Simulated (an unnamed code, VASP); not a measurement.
# Cross-check of Ta2Al (P4_2/mnm) between VASP and the unnamed code, part 2 of 3

Wanted: the spread between two codes on one cell, functional and k mesh. Of the first pair: The structure shown is the start of the unnamed-code relaxation below; VASP solves that cell, so the two are compared at the walk's first step.

VASP 6.6.1 and the unnamed code.

So far: Set-up; the unnamed code: relaxation, PBEsol.

## 3. VASP: single point, PBEsol, start cell, pair 1

Level of this step: PBEsol; plane waves and PAW (Ta_pv, Al) (VASP).

The same cell, functional, mesh and smearing now go to VASP, with its own data sets.

Lines of VASP's logs that name or quote its potential files are left out.

Contents of INCAR:

```
SYSTEM = Ta2Al
PREC = Accurate
ENCUT = 400
EDIFF = 1E-06
NELM = 120
ISMEAR = -1
SIGMA = 0.05
LREAL = .FALSE.
ALGO = Normal
GGA = PS
NBANDS = 148
LASPH = .TRUE.
LORBIT = 11
LWAVE = .FALSE.
LCHARG = .FALSE.
ISIF = 2
GGA_COMPAT = .FALSE.
KPAR = 4
```

Contents of POSCAR:

```
Ta2Al
1.0
    9.9045990000      0.0000000000      0.0000000000
    0.0000000000      9.9045990000      0.0000000000
    0.0000000000      0.0000000000      5.1954500000
Ta Al
20 10
Direct
    0.1020165733      0.8979833762      0.5000000000
    0.8979833257      0.1020166238      0.5000000000
    0.3979833257      0.3979833762      0.0000000000
    0.6020165733      0.6020166238      0.0000000000
    0.3707709671      0.9642137204      0.5000000000
    0.6292289319      0.0357862797      0.5000000000
    0.1292289319      0.4642137204      0.0000000000
    0.8707709671      0.5357862796      0.0000000000
    0.9642136698      0.3707710176      0.5000000000
    0.0357862291      0.6292289824      0.5000000000
    0.4642136698      0.1292289824      0.0000000000
    0.5357862292      0.8707710176      0.0000000000
    0.3185507560      0.6814491935      0.2482325881
    0.6814491430      0.3185508065      0.2482325881
    0.1814491430      0.1814491935      0.7482325881
    0.8185507560      0.8185508065      0.7482325881
    0.6814491430      0.3185508065      0.7517674119
    0.3185507560      0.6814491935      0.7517674119
    0.8185507560      0.8185508065      0.2517674119
    0.1814491430      0.1814491935      0.2517674119
    0.4999999495      0.5000000000      0.5000000000
    0.9999999495      0.0000000000      0.0000000000
    0.4336143745      0.2376367534      0.5000000000
    0.5663855245      0.7623632466      0.5000000000
    0.0663855245      0.7376367534      0.0000000000
    0.9336143745      0.2623632466      0.0000000000
    0.2376367029      0.4336144250      0.5000000000
    0.7623631961      0.5663855750      0.5000000000
    0.7376367029      0.0663855750      0.0000000000
    0.2623631961      0.9336144250      0.0000000000
```

Contents of KPOINTS:

```
Automatic mesh
0
Gamma
4 4 8
0 0 0
```

PAW data sets: Ta_pv and Al (PBE family, release 64).

Command:

```sh
$ mpirun -np 4 vasp_std
```

Numbers of over 12 decimals in the logs are rounded to 6 here.

The log of the run:

```text
[banner, memory and clock lines left out]
running    4 mpi-ranks, on    1 nodes
 distrk:  each k-point on    1 cores,    4 groups
 distr:  one band on    1 cores,    1 groups

 POSCAR found type information on POSCAR TaAl
 POSCAR found :  2 types and      30 ions
|                                                                             |
|               ----> ADVICE to this user running VASP <----                  |
|                                                                             |
|     You have a (more or less) 'large supercell' and for larger cells it     |
|     might be more efficient to use real-space projection operators.         |
|     Therefore, try LREAL= Auto in the INCAR file.                           |
|     Mind: For very accurate calculation, you might also keep the            |
|     reciprocal projection scheme (i.e. LREAL=.FALSE.).                      |
|                                                                             |

|                                                                             |
|               ----> ADVICE to this user running VASP <----                  |
|                                                                             |
|     You enforced a specific xc type in the INCAR file but a different       |
|     [... a line on the potential file left out ...]
|     I HOPE YOU KNOW WHAT YOU ARE DOING!                                     |
|                                                                             |

 LDA part: xc-table for (Slater+PW92), standard interpolation
 POSCAR, INCAR and KPOINTS ok, starting setup
 FFT: planning ... GRIDC
 FFT: planning ... GRID_SOFT
 FFT: planning ... GRID
 WAVECAR not read
 entering main loop
       N       E                     dE             d eps       ncg     rms          rms(c)
DAV:   1     0.216867019871E+04    0.21687E+04   -0.11486E+05  9096   0.138E+03
DAV:   2    -0.183256060749E+03   -0.23519E+04   -0.22925E+04  9860   0.437E+02
DAV:   3    -0.308483275968E+03   -0.12523E+03   -0.11887E+03 11112   0.873E+01
DAV:   4    -0.313287977534E+03   -0.48047E+01   -0.46737E+01 10416   0.143E+01
DAV:   5    -0.313476162359E+03   -0.18818E+00   -0.18704E+00 12568   0.270E+00    0.631E+01
DAV:   6    -0.302088653926E+03    0.11388E+02   -0.31129E+01 10520   0.172E+01    0.299E+01
DAV:   7    -0.301546985295E+03    0.54167E+00   -0.26440E+01 11120   0.156E+01    0.829E+00
DAV:   8    -0.299215787022E+03    0.23312E+01   -0.94460E+00 11136   0.892E+00    0.200E+00
DAV:   9    -0.299248122401E+03   -0.32335E-01   -0.89249E-01 10432   0.245E+00    0.129E+00
DAV:  10    -0.299235260850E+03    0.12862E-01   -0.66748E-02 11032   0.923E-01    0.858E-01
DAV:  11    -0.299233181754E+03    0.20791E-02   -0.22688E-02 11104   0.549E-01    0.304E-01
DAV:  12    -0.299231695528E+03    0.14862E-02   -0.98159E-03 11088   0.407E-01    0.923E-02
DAV:  13    -0.299231636273E+03    0.59255E-04   -0.86224E-04 10552   0.967E-02    0.557E-02
DAV:  14    -0.299231637726E+03   -0.14526E-05   -0.11911E-04 11904   0.316E-02    0.162E-02
DAV:  15    -0.299231634036E+03    0.36891E-05   -0.30719E-05 11360   0.216E-02    0.880E-03
DAV:  16    -0.299231632569E+03    0.14672E-05   -0.24768E-06  6816   0.548E-03    0.327E-03
DAV:  17    -0.299231632498E+03    0.70875E-07   -0.41586E-07  5488   0.170E-03
   1 F= -.29923163E+03 E0= -.29916105E+03  d E =-.141158E+00
```

From OUTCAR (step 3):

```text
ion  position               nearest neighbor table
   1  0.102  0.898  0.500-   5 2.74  10 2.74   2 2.86  22 2.96  22 2.96  30 3.07  30 3.07  25 3.07
                            25 3.07  19 3.19  20 3.19  15 3.19  16 3.19  13 3.30  18 3.30
   2  0.898  0.102  0.500-   6 2.74   9 2.74   1 2.86  22 2.96  22 2.96  29 3.07  29 3.07  26 3.07
                            26 3.07  16 3.19  19 3.19  15 3.19  20 3.19  14 3.30  17 3.30
   3  0.398  0.398  0.000-  11 2.74   7 2.74   4 2.86  21 2.96  21 2.96  27 3.07  27 3.07  23 3.07
                            23 3.07  13 3.19  18 3.19  17 3.19  14 3.19  15 3.30  20 3.30
   4  0.602  0.602  0.000-  12 2.74   8 2.74   3 2.86  21 2.96  21 2.96  28 3.07  28 3.07  24 3.07
                            24 3.07  17 3.19  18 3.19  13 3.19  14 3.19  16 3.30  19 3.30
   5  0.371  0.964  0.500-   6 2.66   1 2.74  23 2.78  24 2.78  30 2.83  30 2.83  15 3.13  20 3.13
                            18 3.13  13 3.13  11 3.21  11 3.21  12 3.21  12 3.21
   6  0.629  0.036  0.500-   5 2.66   2 2.74  24 2.78  23 2.78  29 2.83  29 2.83  16 3.13  19 3.13
                            17 3.13  14 3.13  11 3.21  11 3.21  12 3.21  12 3.21
   7  0.129  0.464  0.000-   8 2.66   3 2.74  25 2.78  26 2.78  27 2.83  27 2.83  13 3.13  18 3.13
                            15 3.13  20 3.13  10 3.21  10 3.21   9 3.21   9 3.21
   8  0.871  0.536  0.000-   7 2.66   4 2.74  26 2.78  25 2.78  28 2.83  28 2.83  14 3.13  17 3.13
                            16 3.13  19 3.13   9 3.21   9 3.21  10 3.21  10 3.21
   9  0.964  0.371  0.500-  10 2.66   2 2.74  27 2.78  28 2.78  26 2.83  26 2.83  15 3.13  20 3.13
                            17 3.13  14 3.13   8 3.21   8 3.21   7 3.21   7 3.21
  10  0.036  0.629  0.500-   9 2.66   1 2.74  28 2.78  27 2.78  25 2.83  25 2.83  16 3.13  19 3.13
                            18 3.13  13 3.13   8 3.21   8 3.21   7 3.21   7 3.21
  11  0.464  0.129  0.000-  12 2.66   3 2.74  29 2.78  30 2.78  23 2.83  23 2.83  14 3.13  17 3.13
                            15 3.13  20 3.13   5 3.21   5 3.21   6 3.21   6 3.21
  12  0.536  0.871  0.000-  11 2.66   4 2.74  30 2.78  29 2.78  24 2.83  24 2.83  13 3.13  18 3.13
                            16 3.13  19 3.13   6 3.21   6 3.21   5 3.21   5 3.21
  13  0.319  0.681  0.248-  18 2.58  18 2.62  21 2.86  25 2.87  30 2.87  27 2.89  24 2.89   7 3.13
                            12 3.13   5 3.13  10 3.13   3 3.19   4 3.19   1 3.30
  14  0.681  0.319  0.248-  17 2.58  17 2.62  21 2.86  26 2.87  29 2.87  28 2.89  23 2.89   8 3.13
                            11 3.13   9 3.13   6 3.13   4 3.19   3 3.19   2 3.30
  15  0.181  0.181  0.748-  20 2.58  20 2.62  22 2.86  23 2.87  27 2.87  30 2.89  26 2.89   5 3.13
                             9 3.13  11 3.13   7 3.13   1 3.19   2 3.19   3 3.30
  16  0.819  0.819  0.748-  19 2.58  19 2.62  22 2.86  24 2.87  28 2.87  25 2.89  29 2.89  10 3.13
                             6 3.13  12 3.13   8 3.13   2 3.19   1 3.19   4 3.30
  17  0.681  0.319  0.752-  14 2.58  14 2.62  21 2.86  29 2.87  26 2.87  28 2.89  23 2.89   8 3.13
                            11 3.13   6 3.13   9 3.13   4 3.19   3 3.19   2 3.30
  18  0.319  0.681  0.752-  13 2.58  13 2.62  21 2.86  25 2.87  30 2.87  24 2.89  27 2.89   7 3.13
                            12 3.13   5 3.13  10 3.13   3 3.19   4 3.19   1 3.30
  19  0.819  0.819  0.252-  16 2.58  16 2.62  22 2.86  24 2.87  28 2.87  29 2.89  25 2.89  10 3.13
                             6 3.13  12 3.13   8 3.13   2 3.19   1 3.19   4 3.30
  20  0.181  0.181  0.252-  15 2.58  15 2.62  22 2.86  27 2.87  23 2.87  30 2.89  26 2.89   5 3.13
                             9 3.13  11 3.13   7 3.13   1 3.19   2 3.19   3 3.30
  21  0.500  0.500  0.500-  28 2.68  24 2.68  27 2.68  23 2.68  13 2.86  14 2.86  17 2.86  18 2.86
                             4 2.96   4 2.96   3 2.96   3 2.96
  22  1.000  0.000  0.000-  30 2.68  26 2.68  29 2.68  25 2.68  15 2.86  16 2.86  19 2.86  20 2.86
                             1 2.96   1 2.96   2 2.96   2 2.96
  23  0.434  0.238  0.500-  21 2.68  27 2.75   5 2.78   6 2.78  11 2.83  11 2.83  20 2.87  15 2.87
                            14 2.89  17 2.89   3 3.07   3 3.07
  24  0.566  0.762  0.500-  21 2.68  28 2.75   6 2.78   5 2.78  12 2.83  12 2.83  19 2.87  16 2.87
                            13 2.89  18 2.89   4 3.07   4 3.07
  25  0.066  0.738  0.000-  22 2.68  30 2.75   7 2.78   8 2.78  10 2.83  10 2.83  18 2.87  13 2.87
                            19 2.89  16 2.89   1 3.07   1 3.07
  26  0.934  0.262  0.000-  22 2.68  29 2.75   8 2.78   7 2.78   9 2.83   9 2.83  17 2.87  14 2.87
                            20 2.89  15 2.89   2 3.07   2 3.07
  27  0.238  0.434  0.500-  21 2.68  23 2.75   9 2.78  10 2.78   7 2.83   7 2.83  20 2.87  15 2.87
                            13 2.89  18 2.89   3 3.07   3 3.07
  28  0.762  0.566  0.500-  21 2.68  24 2.75  10 2.78   9 2.78   8 2.83   8 2.83  19 2.87  16 2.87
[...]
0.50000000  0.25000000  0.50000000       0.031
   0.50000000  0.50000000  0.50000000       0.008

 average (electrostatic) potential at core
       1 -35.8996       2 -35.8996       3 -35.8996       4 -35.8996       5 -35.4154
       6 -35.4154       7 -35.4154       8 -35.4154       9 -35.4154      10 -35.4154
      11 -35.4154      12 -35.4154      13 -35.5872      14 -35.5872      15 -35.5872
      16 -35.5872      17 -35.5872      18 -35.5872      19 -35.5872      20 -35.5872
      21 -72.9754      22 -72.9754      23 -72.6972      24 -72.6972      25 -72.6972
      26 -72.6972      27 -72.6972      28 -72.6972      29 -72.6972      30 -72.6972

 E-fermi :   6.3659

 k-point     1 :       0.0000    0.0000    0.0000
  band No.  band energies     occupation
    ...
    123       6.1385      1.97904
    124       6.1385      1.97904
    125       6.3151      1.46877
    126       6.3572      1.08707
    127       6.4156      0.54026
    128       6.6918      0.00295
    129       6.6918      0.00295
    130       6.9063      0.00004
    131       6.9727      0.00001
    132       7.1221      0.00000
    ...

 k-point     2 :       0.2500    0.0000    0.0000
  band No.  band energies     occupation
    ...
    121       5.8505      1.99993
    122       5.9279      1.99969
    123       5.9852      1.99901
    124       6.0600      1.99561
    125       6.1541      1.97147
    126       6.4655      0.24032
    127       6.5897      0.02249
    128       6.7141      0.00189
    129       6.8386      0.00016
    130       6.8696      0.00008
    ...

 k-point     3 :       0.5000    0.0000    0.0000
  band No.  band energies     occupation
    ...
    122       5.7180      2.00000
    123       6.0559      1.99595
    124       6.0559      1.99595
    125       6.2748      1.72176
    126       6.2748      1.72175
    127       6.7762      0.00055
    128       6.7762      0.00055
    129       6.8795      0.00007
    130       6.8795      0.00007
    131       7.1123      0.00000
    ...

  Total       -9.2868906     -9.2868906     -9.6630965     -0.0000000      0.0000000      0.0000000
  in kB      -29.1933510    -29.1933510    -30.3759545     -0.0000000      0.0000000      0.0000000
  external PRESSURE =     -29.5875522 kB  Pullay stress =       0.0000000 kB

  energy-cutoff  :      400.00
  volume of cell :      509.68
      direct lattice vectors                 reciprocal lattice vectors
     9.904599000  0.000000000  0.000000000     0.100963199  0.000000000  0.000000000
     0.000000000  9.904599000  0.000000000     0.000000000  0.100963199  0.000000000
     0.000000000  0.000000000  5.195450000     0.000000000  0.000000000  0.192476109

 POSITION                                       TOTAL-FORCE (eV/Angst)
 -----------------------------------------------------------------------------------
      1.01043      8.89417      2.59773         0.041710     -0.041710      0.000000
      8.89416      1.01043      2.59773        -0.041710      0.041710      0.000000
      3.94187      3.94187      0.00000        -0.041710     -0.041710      0.000000
      5.96273      5.96273      0.00000         0.041710      0.041710      0.000000
      3.67234      9.55015      2.59773         0.020912      0.015832      0.000000
      6.23226      0.35445      2.59773        -0.020912     -0.015832      0.000000
      1.27996      4.59785      0.00000        -0.020912      0.015832      0.000000
      8.62464      5.30675      0.00000         0.020912     -0.015832      0.000000
      9.55015      3.67234      2.59773         0.015832      0.020912      0.000000
      0.35445      6.23226      2.59773        -0.015832     -0.020912      0.000000
      4.59785      1.27996      0.00000         0.015832     -0.020912      0.000000
      5.30675      8.62464      0.00000        -0.015832      0.020912      0.000000
      3.15512      6.74948      1.28968        -0.011118      0.011118     -0.021906
      6.74948      3.15512      1.28968         0.011118     -0.011118     -0.021906
      1.79718      1.79718      3.88740         0.011118      0.011118     -0.021906
      8.10742      8.10742      3.88740        -0.011118     -0.011118     -0.021906
      6.74948      3.15512      3.90577         0.011118     -0.011118      0.021906
      3.15512      6.74948      3.90577        -0.011118      0.011118      0.021906
      8.10742      8.10742      1.30805        -0.011118     -0.011118      0.021906
      1.79718      1.79718      1.30805         0.011118      0.011118      0.021906
      4.95230      4.95230      2.59773        -0.000000      0.000000      0.000000
      9.90460      0.00000      0.00000        -0.000000      0.000000      0.000000
      4.29478      2.35370      2.59773         0.002877     -0.075141      0.000000
      5.60982      7.55090      2.59773        -0.002877      0.075141      0.000000
      0.65752      7.30600      0.00000        -0.002877     -0.075141      0.000000
      9.24708      2.59860      0.00000         0.002877      0.075141      0.000000
      2.35370      4.29478      2.59773        -0.075141      0.002877      0.000000
      7.55090      5.60982      2.59773         0.075141     -0.002877      0.000000
      7.30600      0.65752      0.00000        -0.075141     -0.002877      0.000000
      2.59860      9.24708      0.00000         0.075141      0.002877      0.000000
 -----------------------------------------------------------------------------------
    total drift:                                0.001339      0.000823     -0.000001

  FREE ENERGIE OF THE ION-ELECTRON SYSTEM (eV)
  ---------------------------------------------------
  free  energy   TOTEN  =      -299.2316324983 eV

  energy  without entropy=     -299.0904742782  energy(sigma->0) =     -299.16105339

 total charge
# of ion       s       p       d       tot
------------------------------------------
    1        0.341   6.162   2.306   8.808
    2        0.341   6.162   2.306   8.808
    3        0.341   6.162   2.306   8.808
    4        0.341   6.162   2.306   8.808
    5        0.346   6.171   2.389   8.907
    6        0.346   6.171   2.389   8.907
    7        0.346   6.171   2.389   8.907
    8        0.346   6.171   2.389   8.907
    9        0.346   6.171   2.389   8.907
   10        0.346   6.171   2.389   8.907
   11        0.346   6.171   2.389   8.907
   12        0.346   6.171   2.389   8.907
   13        0.355   6.170   2.423   8.948
   14        0.355   6.170   2.423   8.948
   15        0.355   6.170   2.423   8.948
   16        0.355   6.170   2.423   8.948
   17        0.355   6.170   2.423   8.948
   18        0.355   6.170   2.423   8.948
   19        0.355   6.170   2.423   8.948
   20        0.355   6.170   2.423   8.948
   21        0.403   0.444   0.000   0.847
   22        0.403   0.444   0.000   0.847
   23        0.401   0.441   0.000   0.843
   24        0.401   0.441   0.000   0.843
   25        0.401   0.441   0.000   0.843
   26        0.401   0.441   0.000   0.843
   27        0.401   0.441   0.000   0.843
   28        0.401   0.441   0.000   0.843
   29        0.401   0.441   0.000   0.843
   30        0.401   0.441   0.000   0.843
--------------------------------------------------
tot         10.991 127.794  47.726 186.511

[... 3 further parts left out ...]
```

The run ends at a pressure of -2.96 GPa, with forces up to 0.075 eV/Å.

## 4. Comparison

Known differences besides the potentials themselves: the data sets hold 290 valence electrons in the unnamed code (on its PAW soft_1 files) and 250 in VASP; the cutoff is 420 eV in the unnamed code and 400 eV in VASP; the unnamed code makes its cores anew for this functional, VASP keeps those of its PBE data sets. Total energies have different zeros and are not compared.

Forces on 10 of the 30 atoms, those with the largest forces and the largest differences (eV/Å; atoms numbered as in POSCAR):

```csv
atom,"unnamed code x, y, z","VASP x, y, z"
Ta1,"0.047, -0.047, 0.000","0.042, -0.042, 0.000"
Ta2,"-0.047, 0.047, 0.000","-0.042, 0.042, 0.000"
Ta3,"-0.047, -0.047, 0.000","-0.042, -0.042, 0.000"
Al24,"-0.005, 0.078, 0.000","-0.003, 0.075, 0.000"
Al25,"-0.005, -0.078, 0.000","-0.003, -0.075, 0.000"
Al26,"0.005, 0.078, 0.000","0.003, 0.075, 0.000"
Al27,"-0.078, 0.005, 0.000","-0.075, 0.003, 0.000"
Al28,"0.078, -0.005, 0.000","0.075, -0.003, 0.000"
Al29,"-0.078, -0.005, 0.000","-0.075, -0.003, 0.000"
Al30,"0.078, 0.005, 0.000","0.075, 0.003, 0.000"
```

The forces differ by 3.3 meV/Å r.m.s., which is 11.7 % of the r.m.s. force of 0.028 eV/Å (both taken over all components).

## 5. The unnamed code: relaxation, PBEsol

This run makes the geometry at which the two programs are then compared. The cell compared in this pair holds 501.09 Å³, against 509.68 Å³ for the pair before.

The structure compared here is the end of the unnamed-code relaxation.

This is the run of step 2 again, met here at its other cell.

(Part 2 of 3 ends here.)

[Lines on the potential files, build, host, timing and source positions are cut from VASP's logs without a mark.]

[Logs are printed without paths, hosts, clocks, repeated set-up lines and the standing remarks that a program may print on its own settings, such as how far it seeks lower states.]

[Hosts, paths, dates, database ids (printed as entryN), source tags and the programs' standing remarks are cut or masked in the printed files.]

[VASP runs that did not converge can be left out without a line of their own.]
